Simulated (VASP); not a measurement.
# SnAs (xp) (Fm-3m) in VASP: single point with PBEsol

Aim: the single point of SnAs (xp) with PBEsol.

Everything below comes from runs of VASP 6.6.1. Logs are shortened: lines on timing, memory, paths and dates and some standing lists are left out, and cuts for length are marked.

## 1. The undisturbed crystal

The structure is cubic, space group Fm-3m (No. 225). The conventional cell has a = 5.721 Å, b = 5.721 Å, c = 5.721 Å, α = 90.00°, β = 90.00°, γ = 90.00°. Around Sn (site symmetry m-3m) lie 6 As at 2.86 Å. As (site symmetry m-3m) is surrounded by 6 Sn at 2.86 Å.

## 2. Single point, PBEsol (the database cell kept)

INCAR reads:

```
ALGO = Fast
EDIFF = 1E-6
ENCUT = 520
GGA = PS
ISIF = 2
ISMEAR = 0
LASPH = True
LCHARG = False
LREAL = False
LWAVE = False
NBANDS = 16
NELM = 100
PREC = Accurate
SIGMA = 0.1
```

KPOINTS reads:

```
k-points
0
Gamma
  12 12 12
```

POSCAR reads:

```
SnAs
1.0
    0.0000000000      2.8605000000      2.8605000000
    2.8605000000      0.0000000000      2.8605000000
    2.8605000000      2.8605000000      0.0000000000
Sn As
1 1
Direct
    0.0000000000      0.0000000000      0.0000000000
    0.5000000000      0.5000000000      0.5000000000
```

Potentials or basis: VASP PAW PBE potentials, release 64 (Sn_d, As).

The run is started by

```sh
$ cat potpaw_PBE.64/Sn_d/POTCAR potpaw_PBE.64/As/POTCAR > POTCAR
$ mpirun -np 1 vasp_std > vasp.out
```

OUTCAR:

```text
EDIFF = 1E-6
   ENCUT = 520
   GGA = PS
   ISIF = 2
   ISMEAR = 0
   LASPH = True
   LREAL = False
   NELM = 100
   PREC = Accurate

 ion  position               nearest neighbor table
   1  0.000  0.000  0.000-   2 2.86   2 2.86   2 2.86   2 2.86   2 2.86   2 2.86
   2  0.500  0.500  0.500-   1 2.86   1 2.86   1 2.86   1 2.86   1 2.86   1 2.86

  LATTYP: Found a face centered cubic cell.
 ALAT       =     5.7210000000

  Lattice vectors:

 A1 = (   0.0000000000,   2.8605000000,   2.8605000000)
 A2 = (   2.8605000000,   0.0000000000,   2.8605000000)
 A3 = (   2.8605000000,   2.8605000000,   0.0000000000)

Analysis of symmetry for initial positions (statically):
=====================================================================
 Subroutine PRICEL returns:
 Original cell was already a primitive cell.

 Routine SETGRP: Setting up the symmetry group for a
 face centered cubic supercell.

 Subroutine GETGRP returns: Found 48 space group operations
 (whereof 48 operations were pure point group operations)
 out of a pool of 48 trial point group operations.

The static configuration has the point symmetry O_h .

Analysis of symmetry for dynamics (positions and initial velocities):
=====================================================================
 Subroutine PRICEL returns:
 Original cell was already a primitive cell.

 Routine SETGRP: Setting up the symmetry group for a
 face centered cubic supercell.

 Subroutine GETGRP returns: Found 48 space group operations
 (whereof 48 operations were pure point group operations)
 out of a pool of 48 trial point group operations.

The dynamic configuration has the point symmetry O_h .

 Subroutine INISYM returns: Found 48 space group operations
 (whereof 48 operations are pure point group operations),
 and found     1 'primitive' translations

----------------------------------------------------------------------------------------

                                     Primitive cell

  volume of cell :      46.8119

  direct lattice vectors                    reciprocal lattice vectors
     0.000000000  2.860500000  2.860500000    -0.174794616  0.174794616  0.174794616
     2.860500000  0.000000000  2.860500000     0.174794616 -0.174794616  0.174794616
     2.860500000  2.860500000  0.000000000     0.174794616  0.174794616 -0.174794616

  length of vectors
     4.045357895  4.045357895  4.045357895     0.302753156  0.302753156  0.302753156

  position of ions in fractional coordinates (direct lattice)
     0.000000000  0.000000000  0.000000000
     0.500000000  0.500000000  0.500000000

  ion indices of the primitive-cell ions
   primitive index   ion index
                 1           1
                 2           2

----------------------------------------------------------------------------------------

 KPOINTS: k-points

Automatic generation of k-mesh.
 Grid dimensions read from file:
 generate k-points for:   12   12   12

 Generating k-lattice:

  Cartesian coordinates                     Fractional coordinates (reciprocal lattice)
    -0.014566218  0.014566218  0.014566218     0.083333333  0.000000000  0.000000000
     0.014566218 -0.014566218  0.014566218     0.000000000  0.083333333  0.000000000
     0.014566218  0.014566218 -0.014566218     0.000000000  0.000000000  0.083333333

  Length of vectors
     0.025229430  0.025229430  0.025229430

  Shift w.r.t. Gamma in fractional coordinates (k-lattice)
     0.000000000  0.000000000  0.000000000

 Subroutine IBZKPT returns following result:
 ===========================================

 Found     72 irreducible k-points:

 Following reciprocal coordinates:
            Coordinates               Weight
  0.000000  0.000000  0.000000      1.000000
  0.083333  0.000000  0.000000      8.000000
  0.166667  0.000000  0.000000      8.000000
  0.250000  0.000000  0.000000      8.000000
  0.333333  0.000000  0.000000      8.000000
  0.416667  0.000000  0.000000      8.000000
[... 16 lines left out ...]
  0.500000  0.166667  0.000000     24.000000
 -0.416667  0.166667  0.000000     24.000000
 [... further k-points ...]
   k-points           NKPTS =     72   k-points in BZ     NKDIM =     72   number of bands    NBANDS=     16
   number of dos      NEDOS =    301   number of ions     NIONS =      2
   total plane-waves  NPLWV =  27000
   dimension x,y,z NGX =    30 NGY =   30 NGZ =   30
   dimension x,y,z NGXF=    60 NGYF=   60 NGZF=   60
   ions per type =               1   1
   NGX,Y,Z   is equivalent  to a cutoff of  12.33, 12.33, 12.33 a.u.
   NGXF,Y,Z  is equivalent  to a cutoff of  24.66, 24.66, 24.66 a.u.
 SYSTEM =  unknown system
   PREC   = accura    normal or accurate (medium, high low for compatibility)
   ISTART =      0    job   : 0-new  1-cont  2-samecut
   ICHARG =      2    charge: 1-file 2-atom 10-const
   ISPIN  =      1    spin polarized calculation?
   LNONCOLLINEAR =      F non collinear calculations
   LSORBIT =      F    spin-orbit coupling
   LASPH  =      T    aspherical Exc in radial PAW
   ENCUT  =  520.0 eV  38.22 Ry    6.18 a.u.   7.52  7.52  7.52*2*pi/ulx,y,z
   NELM   =    100;   NELMIN=  2; NELMDL= -5     # of ELM steps
   EDIFF  = 0.1E-05   stopping-criterion for ELM
   LREAL  =      F    real-space projection
   EDIFFG = 0.1E-04   stopping-criterion for IOM
   NSW    =      0    number of steps for IOM
   IBRION =     -1    ionic relax: 0-MD 1-quasi-New 2-CG
   NFREE  =      0    steps in history (QN), initial steepest desc. (CG)
   ISIF   =      2    stress and relaxation
   ISYM   =      2    0-nonsym 1-usesym 2-fastsym
   POTIM  = 0.5000    time-step for ionic-motion
   TEBEG  =    0.0;   TEEND  =   0.0 temperature during run
   PSTRESS=    0.0 pullay stress
   NELECT =      19.0000    total number of electrons
   NUPDOWN=      -1.0000    fix difference up-down
   EMIN   =  10.00;   EMAX   =-10.00  energy-range for DOS
   EFERMI =   0.00;   METHOD = LEGACY
   ISMEAR =     0;   SIGMA  =   0.10  broadening in eV -4-tet -1-fermi 0-gaus
   EFERMI_NEDOS =   21; number of points for ismear=-14 and -15
   IALGO  =     68    algorithm
   IMIX   =      4    mixing-type and parameters
     AMIX     =   0.40;   BMIX     =  1.00
     AMIX_MAG =   1.60;   BMIX_MAG =  1.00
  volume/ion in A,a.u.               =      23.41       157.95
  Fermi-wavevector in a.u.,A,eV,Ry     =   1.212106  2.290549 19.989706  1.469202
  Thomas-Fermi vector in A             =   2.347601
   LORBIT       =      0    0 simple, 1 ext, 2 COOP (PROOUT), +10 PAW based schemes
   GGA     = PS    functional components
   LHFCALC =     F    Hartree Fock is set to
   AEXX    =    0.0000 exact exchange contribution
   IVDW    =     0    specifies the selected vdW correction
   LEPSILON=     F    determine dielectric tensor
   LRPA    =     F    only Hartree local field effects (RPA)
 non-spin polarized calculation
 RMM-DIIS sequential band-by-band and
 Gauss-broadening in eV      SIGMA  =   0.10
  energy-cutoff  :      520.00
  volume of cell :       46.81
 maximum number of plane-waves:      1283
   NGX = 15   NGY = 15   NGZ = 15

 number of electron      18.9999989 magnetization

 Free energy of the ion-electron system (eV)
  ---------------------------------------------------
  ext. energy  EPLUGINS =         0.00000000
  ---------------------------------------------------
  free energy    TOTEN  =        -9.55160682 eV

  energy without entropy =       -9.54966138  energy(sigma->0) =       -9.55063410

 E-fermi :   6.9628     XC(G=0): -10.4698

 val. band max:        6.9250774445   @ k =  -0.4167   0.2500   0.0833
 cond. band min:       7.0599476396   @ k =   0.2500   0.1667   0.0000
 fundamental gap:      0.1348701952
 Fermi energy:         6.9627663730

 k-point     1 :       0.0000    0.0000    0.0000
  band No.  band energies     occupation
      1     -14.5286      2.00000
      2     -14.5286      2.00000
      3     -14.5175      2.00000
      4     -14.5175      2.00000
      5     -14.5175      2.00000
      6      -6.2691      2.00000
[... 8 lines left out ...]
     15      12.9279      0.00000
     16      12.9279      0.00000

 k-point     2 :       0.0833    0.0000    0.0000
  band No.  band energies     occupation
      1     -14.5293      2.00000
      2     -14.5293      2.00000
      3     -14.5173      2.00000
      4     -14.5162      2.00000
      5     -14.5162      2.00000
      6      -6.1856      2.00000
[... 8 lines left out ...]
     15      13.1440      0.00000
     16      13.1440      0.00000

 k-point     3 :       0.1667    0.0000    0.0000
  band No.  band energies     occupation
      1     -14.5317      2.00000
      2     -14.5317      2.00000
      3     -14.5166      2.00000
      4     -14.5124      2.00000
      5     -14.5124      2.00000
      6      -5.9380      2.00000
[... 8 lines left out ...]
     15      13.6671      0.00000
     16      13.6671      0.00000

 k-point     4 :       0.2500    0.0000    0.0000
  band No.  band energies     occupation
      1     -14.5354      2.00000
      2     -14.5354      2.00000
      3     -14.5158      2.00000
      4     -14.5066      2.00000
      5     -14.5066      2.00000
      6      -5.5372      2.00000
[... 8 lines left out ...]
     15      14.4815      0.00000
     16      14.4815      0.00000
[... 324 lines left out ...]
 k-point    22 :       0.4167    0.1667    0.0000
  band No.  band energies     occupation
      1     -14.5509      2.00000
      2     -14.5317      2.00000
      3     -14.5166      2.00000
      4     -14.4998      2.00000
      5     -14.4942      2.00000
      6      -4.5672      2.00000
[... 8 lines left out ...]
     15      17.3537      0.00000
     16      17.8312      0.00000

 k-point    23 :       0.5000    0.1667    0.0000
  band No.  band energies     occupation
      1     -14.5511      2.00000
      2     -14.5354      2.00000
      3     -14.5130      2.00000
      4     -14.4988      2.00000
      5     -14.4927      2.00000
      6      -4.0885      2.00000
[... 8 lines left out ...]
     15      17.5425      0.00000
     16      18.0517      0.00000

 k-point    24 :      -0.4167    0.1667    0.0000
  band No.  band energies     occupation
      1     -14.5487      2.00000
      2     -14.5381      2.00000
      3     -14.5107      2.00000
      4     -14.4986      2.00000
      5     -14.4944      2.00000
      6      -3.9947      2.00000
[... 8 lines left out ...]
     15      16.3055      0.00000
     16      16.6418      0.00000

 [... further k-points ...]

------------------------ aborting loop because EDIFF is reached ----------------------------------------

  FORCE on cell =-STRESS in cart. coord.  units (eV):
  Direction    XX          YY          ZZ          XY          YZ          ZX
  --------------------------------------------------------------------------------------
  -------------------------------------------------------------------------------------
  Total       -0.0590746     -0.0590746     -0.0590746      0.0000000      0.0000000     -0.0000000
  in kB       -2.0218792     -2.0218792     -2.0218792      0.0000000      0.0000000     -0.0000000
  external PRESSURE =      -2.0218792 kB  Pullay stress =       0.0000000 kB

 VOLUME and BASIS-vectors are now :
 -----------------------------------------------------------------------------
  energy-cutoff  :      520.00
  volume of cell :       46.81
      direct lattice vectors                 reciprocal lattice vectors
     0.000000000  2.860500000  2.860500000    -0.174794616  0.174794616  0.174794616
     2.860500000  0.000000000  2.860500000     0.174794616 -0.174794616  0.174794616
     2.860500000  2.860500000  0.000000000     0.174794616  0.174794616 -0.174794616

 POSITION                                       TOTAL-FORCE (eV/Angst)
 -----------------------------------------------------------------------------------
      0.00000      0.00000      0.00000         0.000000      0.000000      0.000000
      2.86050      2.86050      2.86050        -0.000000     -0.000000      0.000000
 -----------------------------------------------------------------------------------
    total drift:                               -0.000000      0.000000      0.000000

  FREE ENERGIE OF THE ION-ELECTRON SYSTEM (eV)
  ---------------------------------------------------
  free  energy   TOTEN  =        -9.5516068208 eV

  energy  without entropy=       -9.5496613760  energy(sigma->0) =       -9.55063410
```

Run time: 44 s. Hardware: 1 thread of Intel Xeon Platinum 8488C (Sapphire Rapids), shared host; peak memory 0.19 GiB.

What came out:

```yaml
Free_energy: -9.5516 eV
Pressure: -0.2 GPa
Band_gap_on_the_k_mesh: none (metal or under the smearing width)
```

Levels at points of the mesh, in eV from the Fermi level:
| k point | band 7 | band 8 | band 9 | band 10 | band 11 | band 12 | band 13 | band 14 |
| --- | --- | --- | --- | --- | --- | --- | --- | --- |
| (0.00, 0.00, 0.00) | -2.70 | -1.12 | -1.12 | -1.12 | 5.44 | 5.44 | 5.44 | 5.97 |
| (0.50, 0.00, 0.00) | -8.55 | -0.64 | -0.64 | 0.80 | 1.32 | 1.32 | 2.34 | 9.75 |
| (0.50, 0.50, 0.00) | -5.88 | -5.59 | -3.34 | -3.34 | 2.64 | 7.50 | 7.50 | 9.02 |

Caveat: the PAW data sets were made with another functional, which shifts forces and pressure a little.
